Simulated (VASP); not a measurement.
# TiAlPt (P6_3/mmc) in VASP: notebook

Runs on TiAlPt. Level: r2SCAN. Tasks: single point.

Program: VASP 6.6.1. These are calculated values, not measurements. Logs are shortened: lines on timing, memory, paths and dates and some standing lists are left out, and cuts for length are marked.

### Step 1. The cell of the first run

Symmetry: P6_3/mmc, No. 194, hexagonal system. The conventional cell has a = 4.417 Å, b = 4.417 Å, c = 5.408 Å, α = 90.00°, β = 90.00°, γ = 120.00°. Within 3.6 Å of Ti (site symmetry -3m) lie 2 Ti at 2.70 Å and 6 Al at 2.89 Å and 6 Pt at 2.89 Å. Al (site symmetry -6m2) has 5 Pt at 2.55 to 2.70 Å and 6 Ti at 2.89 Å within 3.4 Å. Within 3.4 Å of Pt (site symmetry -6m2) lie 5 Al at 2.55 to 2.70 Å and 6 Ti at 2.89 Å.

### Step 2. Single point, r2SCAN

Contents of POSCAR:

```
TiAlPt
1.0
    4.4168472520      0.0000000000      0.0000000000
   -2.2084236260      3.8251019249      0.0000000000
    0.0000000000      0.0000000000      5.4077110000
Ti Al Pt
2 2 2
Direct
    0.0000000000      0.0000000000      0.0000000000
    0.0000000000      0.0000000000      0.5000000000
    0.3333333300      0.6666666700      0.2500000000
    0.6666666700      0.3333333300      0.7500000000
    0.6666666700      0.3333333300      0.2500000000
    0.3333333300      0.6666666700      0.7500000000
```

Contents of INCAR.step1:

```
SYSTEM = TiAlPt
PREC = Accurate ; ENCUT = 520
ISMEAR = 0 ; SIGMA = 0.1
LREAL = .FALSE. ; LASPH = .TRUE.
NELM = 60 ; NBANDS = 34
GGA = PE ; ALGO = Normal
EDIFF = 1E-4 ; LWAVE = .TRUE.
LCHARG = .FALSE.
```

Contents of INCAR.step2:

```
SYSTEM = TiAlPt
PREC = Accurate ; ENCUT = 520
EDIFF = 1E-6 ; ISMEAR = 0
SIGMA = 0.1 ; LREAL = .FALSE.
LASPH = .TRUE. ; NELM = 60
ALGO = Normal ; ISIF = 2
LWAVE = .FALSE. ; LCHARG = .FALSE.
METAGGA = R2SCAN ; LMIXTAU = .TRUE.
NBANDS = 34 ; ISTART = 1
```

Contents of KPOINTS:

```
Automatic mesh
0
G
  6 6 4
  0 0 0
```

Potentials or basis: VASP PAW PBE potentials, release 64 (Ti_sv, Al, Pt).

Started as:

```
$ cat potpaw_PBE.64/Ti_sv/POTCAR potpaw_PBE.64/Al/POTCAR potpaw_PBE.64/Pt/POTCAR > POTCAR
$ cp INCAR.step1 INCAR
$ mpirun -np 1 vasp_std > vasp.out
$ cp INCAR.step2 INCAR
$ mpirun -np 1 vasp_std > vasp.out
```

OUTCAR:

```text
SYSTEM = TiAlPt
   PREC = Accurate
   ENCUT = 520
   EDIFF = 1E-6
   ISMEAR = 0
   LREAL = .FALSE.
   LASPH = .TRUE.
   NELM = 60
   ISIF = 2
   METAGGA = R2SCAN
   ISTART = 1

 ion  position               nearest neighbor table
   1  0.000  0.000  0.000-   2 2.70   2 2.70   4 2.89   5 2.89   6 2.89   3 2.89   4 2.89   5 2.89
                             3 2.89   6 2.89   4 2.89   5 2.89   3 2.89   6 2.89
   2  0.000  0.000  0.500-   1 2.70   1 2.70   4 2.89   5 2.89   6 2.89   3 2.89   4 2.89   5 2.89
                             3 2.89   6 2.89   4 2.89   5 2.89   3 2.89   6 2.89
   3  0.333  0.667  0.250-   5 2.55   5 2.55   5 2.55   6 2.70   6 2.70   1 2.89   2 2.89   2 2.89
                             1 2.89   2 2.89   1 2.89
   4  0.667  0.333  0.750-   6 2.55   6 2.55   6 2.55   5 2.70   5 2.70   1 2.89   2 2.89   1 2.89
                             2 2.89   1 2.89   2 2.89
   5  0.667  0.333  0.250-   3 2.55   3 2.55   3 2.55   4 2.70   4 2.70   1 2.89   2 2.89   1 2.89
                             2 2.89   1 2.89   2 2.89
   6  0.333  0.667  0.750-   4 2.55   4 2.55   4 2.55   3 2.70   3 2.70   1 2.89   2 2.89   2 2.89
                             1 2.89   2 2.89   1 2.89

  LATTYP: Found a hexagonal cell.
 ALAT       =     4.4168472520
 C/A-ratio  =     1.2243373364

  Lattice vectors:

 A1 = (   4.4168472520,   0.0000000000,   0.0000000000)
 A2 = (  -2.2084236260,   3.8251019249,   0.0000000000)
 A3 = (   0.0000000000,   0.0000000000,   5.4077110000)

Analysis of symmetry for initial positions (statically):
=====================================================================
 Subroutine PRICEL returns:
 Original cell was already a primitive cell.

 Routine SETGRP: Setting up the symmetry group for a
 hexagonal supercell.

 Subroutine GETGRP returns: Found 24 space group operations
 (whereof 12 operations were pure point group operations)
 out of a pool of 24 trial point group operations.

The static configuration has the point symmetry D_3d.
 The point group associated with its full space group is D_6h.

Analysis of symmetry for dynamics (positions and initial velocities):
=====================================================================
 Subroutine PRICEL returns:
 Original cell was already a primitive cell.

 Routine SETGRP: Setting up the symmetry group for a
 hexagonal supercell.

 Subroutine GETGRP returns: Found 24 space group operations
 (whereof 12 operations were pure point group operations)
 out of a pool of 24 trial point group operations.

The dynamic configuration has the point symmetry D_3d.
 The point group associated with its full space group is D_6h.

 Subroutine INISYM returns: Found 24 space group operations
 (whereof 12 operations are pure point group operations),
 and found     1 'primitive' translations

----------------------------------------------------------------------------------------

                                     Primitive cell

  volume of cell :      91.3627

  direct lattice vectors                    reciprocal lattice vectors
     4.416847252  0.000000000  0.000000000     0.226405837  0.130715471  0.000000000
    -2.208423626  3.825101925  0.000000000     0.000000000  0.261430942  0.000000000
     0.000000000  0.000000000  5.407711000     0.000000000  0.000000000  0.184921125

  length of vectors
     4.416847252  4.416847252  5.407711000     0.261430942  0.261430942  0.184921125

  position of ions in fractional coordinates (direct lattice)
     0.000000000  0.000000000  0.000000000
     0.000000000  0.000000000  0.500000000
     0.333333330  0.666666670  0.250000000
     0.666666670  0.333333330  0.750000000
     0.666666670  0.333333330  0.250000000
     0.333333330  0.666666670  0.750000000

  ion indices of the primitive-cell ions
   primitive index   ion index
                 1           1
                 2           2
                 3           3
                 4           4
                 5           5
                 6           6

----------------------------------------------------------------------------------------

 KPOINTS: Automatic mesh

Automatic generation of k-mesh.
 Grid dimensions read from file:
 generate k-points for:    6    6    4

 Generating k-lattice:

  Cartesian coordinates                     Fractional coordinates (reciprocal lattice)
     0.037734306  0.021785912  0.000000000     0.166666667  0.000000000  0.000000000
     0.000000000  0.043571824  0.000000000     0.000000000  0.166666667  0.000000000
     0.000000000  0.000000000  0.046230281     0.000000000  0.000000000  0.250000000

  Length of vectors
     0.043571824  0.043571824  0.046230281

  Shift w.r.t. Gamma in fractional coordinates (k-lattice)
     0.000000000  0.000000000  0.000000000

 Subroutine IBZKPT returns following result:
 ===========================================

 Found     21 irreducible k-points:

 Following reciprocal coordinates:
            Coordinates               Weight
  0.000000  0.000000  0.000000      1.000000
  0.166667  0.000000  0.000000      6.000000
  0.333333  0.000000  0.000000      6.000000
  0.500000  0.000000  0.000000      3.000000
  0.166667  0.166667  0.000000      6.000000
  0.333333  0.166667  0.000000     12.000000
[... 13 lines left out ...]
  0.333333  0.166667  0.500000     12.000000
  0.333333  0.333333  0.500000      2.000000
   k-points           NKPTS =     21   k-points in BZ     NKDIM =     21   number of bands    NBANDS=     34
   number of dos      NEDOS =    301   number of ions     NIONS =      6
   total plane-waves  NPLWV =  51840
   dimension x,y,z NGX =    36 NGY =   36 NGZ =   40
   dimension x,y,z NGXF=    72 NGYF=   72 NGZF=   80
   ions per type =               2   2   2
   NGX,Y,Z   is equivalent  to a cutoff of  13.55, 13.55, 12.30 a.u.
   NGXF,Y,Z  is equivalent  to a cutoff of  27.10, 27.10, 24.59 a.u.
 SYSTEM =  TiAlPt
   PREC   = accura    normal or accurate (medium, high low for compatibility)
   ISTART =      1    job   : 0-new  1-cont  2-samecut
   ICHARG =      0    charge: 1-file 2-atom 10-const
   ISPIN  =      1    spin polarized calculation?
   LNONCOLLINEAR =      F non collinear calculations
   LSORBIT =      F    spin-orbit coupling
   LASPH  =      T    aspherical Exc in radial PAW
   ENCUT  =  520.0 eV  38.22 Ry    6.18 a.u.   8.21  8.21 10.05*2*pi/ulx,y,z
   NELM   =     60;   NELMIN=  2; NELMDL=  0     # of ELM steps
   EDIFF  = 0.1E-05   stopping-criterion for ELM
   LREAL  =      F    real-space projection
   EDIFFG = 0.1E-04   stopping-criterion for IOM
   NSW    =      0    number of steps for IOM
   IBRION =     -1    ionic relax: 0-MD 1-quasi-New 2-CG
   NFREE  =      0    steps in history (QN), initial steepest desc. (CG)
   ISIF   =      2    stress and relaxation
   ISYM   =      2    0-nonsym 1-usesym 2-fastsym
   POTIM  = 0.5000    time-step for ionic-motion
   TEBEG  =    0.0;   TEEND  =   0.0 temperature during run
   PSTRESS=    0.0 pullay stress
   NELECT =      50.0000    total number of electrons
   NUPDOWN=      -1.0000    fix difference up-down
   EMIN   =  10.00;   EMAX   =-10.00  energy-range for DOS
   EFERMI =   0.00;   METHOD = LEGACY
   ISMEAR =     0;   SIGMA  =   0.10  broadening in eV -4-tet -1-fermi 0-gaus
   EFERMI_NEDOS =   21; number of points for ismear=-14 and -15
   IALGO  =     38    algorithm
   IMIX   =      4    mixing-type and parameters
     AMIX     =   0.40;   BMIX     =  1.00
     AMIX_MAG =   1.60;   BMIX_MAG =  1.00
  volume/ion in A,a.u.               =      15.23       102.76
  Fermi-wavevector in a.u.,A,eV,Ry     =   1.339086  2.530506 24.397313  1.793152
  Thomas-Fermi vector in A             =   2.467506
   LORBIT       =      0    0 simple, 1 ext, 2 COOP (PROOUT), +10 PAW based schemes
   METAGGA = R2SCAN    functional components
   LHFCALC =     F    Hartree Fock is set to
   AEXX    =    0.0000 exact exchange contribution
   IVDW    =     0    specifies the selected vdW correction
   LEPSILON=     F    determine dielectric tensor
   LRPA    =     F    only Hartree local field effects (RPA)
 non-spin polarized calculation
 Gauss-broadening in eV      SIGMA  =   0.10
  energy-cutoff  :      520.00
  volume of cell :       91.36
 maximum number of plane-waves:      2484
 NGX is ok and might be reduce to    36
   NGX = 17   NGY = 17   NGZ = 21

 number of electron      49.9999997 magnetization

 Free energy of the ion-electron system (eV)
  ---------------------------------------------------
  ext. energy  EPLUGINS =         0.00000000
  ---------------------------------------------------
  free energy    TOTEN  =      -148.37799080 eV

  energy without entropy =     -148.36697655  energy(sigma->0) =     -148.37248367

 E-fermi :   9.9996     XC(G=0): -12.9906

 val. band max:        9.9468023055   @ k =   0.3333   0.3333   0.2500
 cond. band min:      10.0223107584   @ k =   0.1667   0.0000   0.2500
 fundamental gap:      0.0755084530
 Fermi energy:         9.9996414621

 k-point     1 :       0.0000    0.0000    0.0000
  band No.  band energies     occupation
      1     -49.5193      2.00000
      2     -49.4236      2.00000
      3     -24.8629      2.00000
      4     -24.8320      2.00000
      5     -24.8319      2.00000
      6     -24.7472      2.00000
[... 26 lines left out ...]
     33      14.0606      0.00000
     34      14.2185      0.00000

 k-point     2 :       0.1667    0.0000    0.0000
  band No.  band energies     occupation
      1     -49.5192      2.00000
      2     -49.4236      2.00000
      3     -24.8621      2.00000
      4     -24.8343      2.00000
      5     -24.8321      2.00000
      6     -24.7483      2.00000
[... 26 lines left out ...]
     33      14.0471      0.00000
     34      14.1940      0.00000
[... 664 lines left out ...]
     33      13.0799      0.00000
     34      13.0799      0.00000

 k-point    21 :       0.3333    0.3333    0.5000
  band No.  band energies     occupation
      1     -49.4714      2.00000
      2     -49.4714      2.00000
      3     -24.7959      2.00000
      4     -24.7959      2.00000
      5     -24.7929      2.00000
      6     -24.7929      2.00000
[... 26 lines left out ...]
     33      12.6667      0.00000
     34      12.6667      0.00000

------------------------ aborting loop because EDIFF is reached ----------------------------------------

  FORCE on cell =-STRESS in cart. coord.  units (eV):
  Direction    XX          YY          ZZ          XY          YZ          ZX
  --------------------------------------------------------------------------------------
  -------------------------------------------------------------------------------------
  Total        0.1810814      0.1810814     -0.5385377      0.0000000      0.0000000      0.0000000
  in kB        3.1755258      3.1755258     -9.4440399      0.0000000      0.0000000      0.0000000
  external PRESSURE =      -1.0309961 kB  Pullay stress =       0.0000000 kB

 VOLUME and BASIS-vectors are now :
 -----------------------------------------------------------------------------
  energy-cutoff  :      520.00
  volume of cell :       91.36
      direct lattice vectors                 reciprocal lattice vectors
     4.416847252  0.000000000  0.000000000     0.226405837  0.130715471  0.000000000
    -2.208423626  3.825101925  0.000000000     0.000000000  0.261430942  0.000000000
     0.000000000  0.000000000  5.407711000     0.000000000  0.000000000  0.184921125

 POSITION                                       TOTAL-FORCE (eV/Angst)
 -----------------------------------------------------------------------------------
      0.00000      0.00000      0.00000        -0.000000      0.000000     -0.000000
      0.00000      0.00000      2.70386        -0.000000      0.000000     -0.000000
     -0.00000      2.55007      1.35193         0.000000      0.000000     -0.000000
      2.20842      1.27503      4.05578         0.000000     -0.000000      0.000000
      2.20842      1.27503      1.35193        -0.000000      0.000000     -0.000000
     -0.00000      2.55007      4.05578         0.000000     -0.000000      0.000000
 -----------------------------------------------------------------------------------
    total drift:                               -0.000000      0.000000     -0.000000

  FREE ENERGIE OF THE ION-ELECTRON SYSTEM (eV)
  ---------------------------------------------------
  free  energy   TOTEN  =      -148.3779908022 eV

  energy  without entropy=     -148.3669765457  energy(sigma->0) =     -148.37248367
```

Run time: 6 min. Hardware: 1 thread of Intel Xeon Platinum 8488C (Sapphire Rapids), shared host; peak memory 0.26 GiB.

What came out:

```yaml
Free_energy: -148.3780 eV
Pressure: -0.1 GPa
Band_gap_on_the_k_mesh: zero (bands 25 and 26 overlap by 1.27 eV)
```

Stress tensor (GPa, compression positive):
```
 0.32  0.00  0.00
 0.00  0.32  0.00
 0.00  0.00 -0.94
```

Levels at points of the mesh, in eV from the Fermi level:
```csv
k point,band 23,band 24,band 25,band 26,band 27,band 28
"(0.00, 0.00, 0.00)",-1.80,-0.64,0.51,0.51,1.79,1.79
"(0.50, 0.00, 0.00)",-1.69,-0.91,-0.53,-0.49,-0.43,0.83
"(0.00, 0.00, 0.50)",0.11,0.11,0.40,0.40,1.16,1.16
"(0.50, 0.00, 0.50)",-1.34,-1.34,0.43,0.43,0.87,0.87
```

Caveat: the PAW data sets were made with another functional, which shifts forces and pressure a little; spin-orbit coupling is left out, which moves the levels of the heavy elements.

### Step 3. Single point, r2SCAN

Contents of POSCAR:

```
TiAlPt
1.0
    4.4059307416      0.0000000000      0.0000000000
   -2.2029653708      3.8156479496      0.0000000000
    0.0000000000      0.0000000000      5.4435524223
Ti Al Pt
2 2 2
Direct
    0.0000000000      0.0000000000      0.0000000000
    0.0000000000      0.0000000000      0.5000000000
    0.3333333333      0.6666666667      0.2500000000
    0.6666666667      0.3333333333      0.7500000000
    0.6666666667      0.3333333333      0.2500000000
    0.3333333333      0.6666666667      0.7500000000
```

Contents of INCAR.step1:

```
SYSTEM = TiAlPt
ALGO     = Normal         ! electronic algorithm
EDIFF    = 1E-4           ! SCF threshold, eV
ENCUT    = 520            ! plane-wave cutoff, eV
GGA      = PE             ! functional
ISMEAR   = 0              ! smearing method
LASPH    = .True.         ! aspherical terms in the spheres
LCHARG   = .False.        ! write CHGCAR
LREAL    = .False.        ! projectors in reciprocal space
LWAVE    = .True.         ! write WAVECAR
NBANDS   = 34             ! bands
NELM     = 100            ! most SCF steps
PREC     = Accurate       ! precision mode
SIGMA    = 0.1            ! smearing width, eV
```

Contents of INCAR.step2:

```
SYSTEM = TiAlPt
ALGO     = Normal         ! electronic algorithm
EDIFF    = 1E-7           ! SCF threshold, eV
ENCUT    = 520            ! plane-wave cutoff, eV
ISIF     = 2              ! what is computed and relaxed
ISMEAR   = 0              ! smearing method
ISTART   = 1            
LASPH    = .True.         ! aspherical terms in the spheres
LCHARG   = .False.        ! write CHGCAR
LMIXTAU  = .True.       
LREAL    = .False.        ! projectors in reciprocal space
LWAVE    = .False.        ! write WAVECAR
METAGGA  = R2SCAN         ! meta-GGA
NBANDS   = 34             ! bands
NELM     = 100            ! most SCF steps
PREC     = Accurate       ! precision mode
SIGMA    = 0.1            ! smearing width, eV
```

Contents of KPOINTS:

```
k-points
0
Gamma
  12 12 8
  0 0 0
```

Potentials or basis: VASP PAW PBE potentials, release 64 (Ti_sv, Al, Pt).

Started as:

```
$ cat potpaw_PBE.64/Ti_sv/POTCAR potpaw_PBE.64/Al/POTCAR potpaw_PBE.64/Pt/POTCAR > POTCAR
$ cp INCAR.step1 INCAR
$ mpirun -np 1 vasp_std > vasp.out
$ cp INCAR.step2 INCAR
$ mpirun -np 1 vasp_std > vasp.out
```

Run time: 25 min. Hardware: 1 thread of Intel Xeon Platinum 8488C (Sapphire Rapids), shared host; peak memory 0.43 GiB.

The run converged. Its results:

| Quantity | Value |
| --- | --- |
| Free energy | -148.3384 eV |
| Pressure | 0.1 GPa |
| Band gap on the k mesh | zero (bands 25 and 26 overlap by 1.34 eV) |

Stress tensor (GPa, compression positive):
```
0.06 0.00 0.00
0.00 0.06 0.00
0.00 0.00 0.20
```

Levels at points of the mesh, in eV from the Fermi level:
| k point | band 22 | band 23 | band 24 | band 25 | band 26 | band 27 | band 28 | band 29 |
| --- | --- | --- | --- | --- | --- | --- | --- | --- |
| (0.00, 0.00, 0.00) | -1.74 | -1.74 | -0.57 | 0.57 | 0.57 | 1.77 | 1.77 | 2.64 |
| (0.50, 0.00, 0.00) | -1.88 | -1.60 | -0.93 | -0.47 | -0.47 | -0.38 | 0.85 | 1.17 |
| (0.00, 0.00, 0.50) | 0.15 | 0.15 | 0.15 | 0.42 | 0.42 | 1.18 | 1.18 | 1.18 |
| (0.50, 0.00, 0.50) | -2.83 | -1.32 | -1.32 | 0.43 | 0.43 | 0.89 | 0.89 | 1.29 |

Caveat: the PAW data sets were made with another functional, which shifts forces and pressure a little; spin-orbit coupling is left out, which moves the levels of the heavy elements.

The gap in the log of VASP goes by the Fermi energy; the results here count the filled bands.